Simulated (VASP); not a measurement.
A run of VASP 6.6.1:

INCAR

```
PREC = Accurate
ENCUT = 520
EDIFF = 1E-6
ISMEAR = -1
SIGMA = 0.05
LREAL = Auto
LASPH = T
NELM = 100
ALGO = Fast
ISIF = 2
LWAVE = F
LCHARG = F
GGA = PE
IVDW = 12
NELECT = 216.0
NBANDS = 132
```

KPOINTS

```
regular mesh
0
Gamma
  2 2 1
```

Contents of POSCAR:

```
Rb4Mg4Al4F23
1.0
    7.2528810000      0.0000000000      0.0000000000
    0.0000000000      7.3653710000      0.0000000000
    0.0000000000      0.0000000000     10.3102130000
Rb Mg Al F
4 4 4 23
Direct
    0.5152297411      0.2200024955      0.3160846435
   -0.0267204163      0.2647931788      0.1186008475
    0.0429208752      0.7291146637      0.8694776723
    0.5141267312      0.7067125336      0.6459905339
    0.0100236030      0.0153284879      0.5144316611
    0.4955685885     -0.0031906064      0.0062656320
    0.4871857128      0.5064782209      0.0007371332
    0.0035296319      0.5144615254      0.5162938923
    0.2428690061      0.7597173313      0.2603631952
    0.2513759705      0.2504829696      0.7513229843
    0.7467239570      0.2506187400      0.7559882613
    0.7388787986      0.7590520559      0.2432539464
    0.4842351612      0.7397047616      0.2941840290
   -0.0422590692      0.2586835069      0.4229107585
    0.6718709434      0.9549145590      0.1750788272
    0.2748149322      0.5960188563      0.1249440724
    0.2290813816      0.0642737481      0.6268444697
    0.2791442463      0.9640111815      0.1485129357
   -0.0028540383      0.7850113728      0.1867565685
    0.4740323190      0.2589143167      0.0587572730
    0.7728377179      0.6344011727      0.3817864869
    0.2075037492      0.9248278193      0.3962187784
    0.2607239799      0.4529574953      0.8667716176
    0.2087859983      0.5806903685      0.3711174541
    0.0007996822      0.2332672719      0.8080337429
    0.5078119991      0.7569883445      0.9611440617
    0.1917169191      0.4418786236      0.6446811526
    0.8059280167      0.0751896951      0.6362623158
    0.7343288826      0.5801065554      0.1318983420
    0.8102986937      0.4384300533      0.6480661457
    0.4904258046      0.2915671186      0.7072501800
   -0.0015855768      0.7672933244      0.5773304586
    0.2964063522      0.0855625603      0.8740556572
    0.6811638024      0.4190420279      0.8774212521
    0.6983845454      0.0543896567      0.8686532470
```

Potentials or basis: VASP PAW PBE potentials, release 64 (Rb_sv, Mg, Al, F).

Command:

```sh
$ cat potpaw_PBE.64/Rb_sv/POTCAR potpaw_PBE.64/Mg/POTCAR potpaw_PBE.64/Al/POTCAR potpaw_PBE.64/F/POTCAR > POTCAR
$ mpirun -np 1 vasp_std > vasp.out
```

Hardware: 1 thread of Intel(R) Xeon(R) 6975P-C (Granite Rapids), on a shared host.

Task: How long does it take, and how much memory?

Result: It took 6.4 min on 1 thread of Intel(R) Xeon(R) 6975P-C (Granite Rapids), on a shared host, peak memory 0.63 GiB. Counts: scf iterations 21, k points 4.
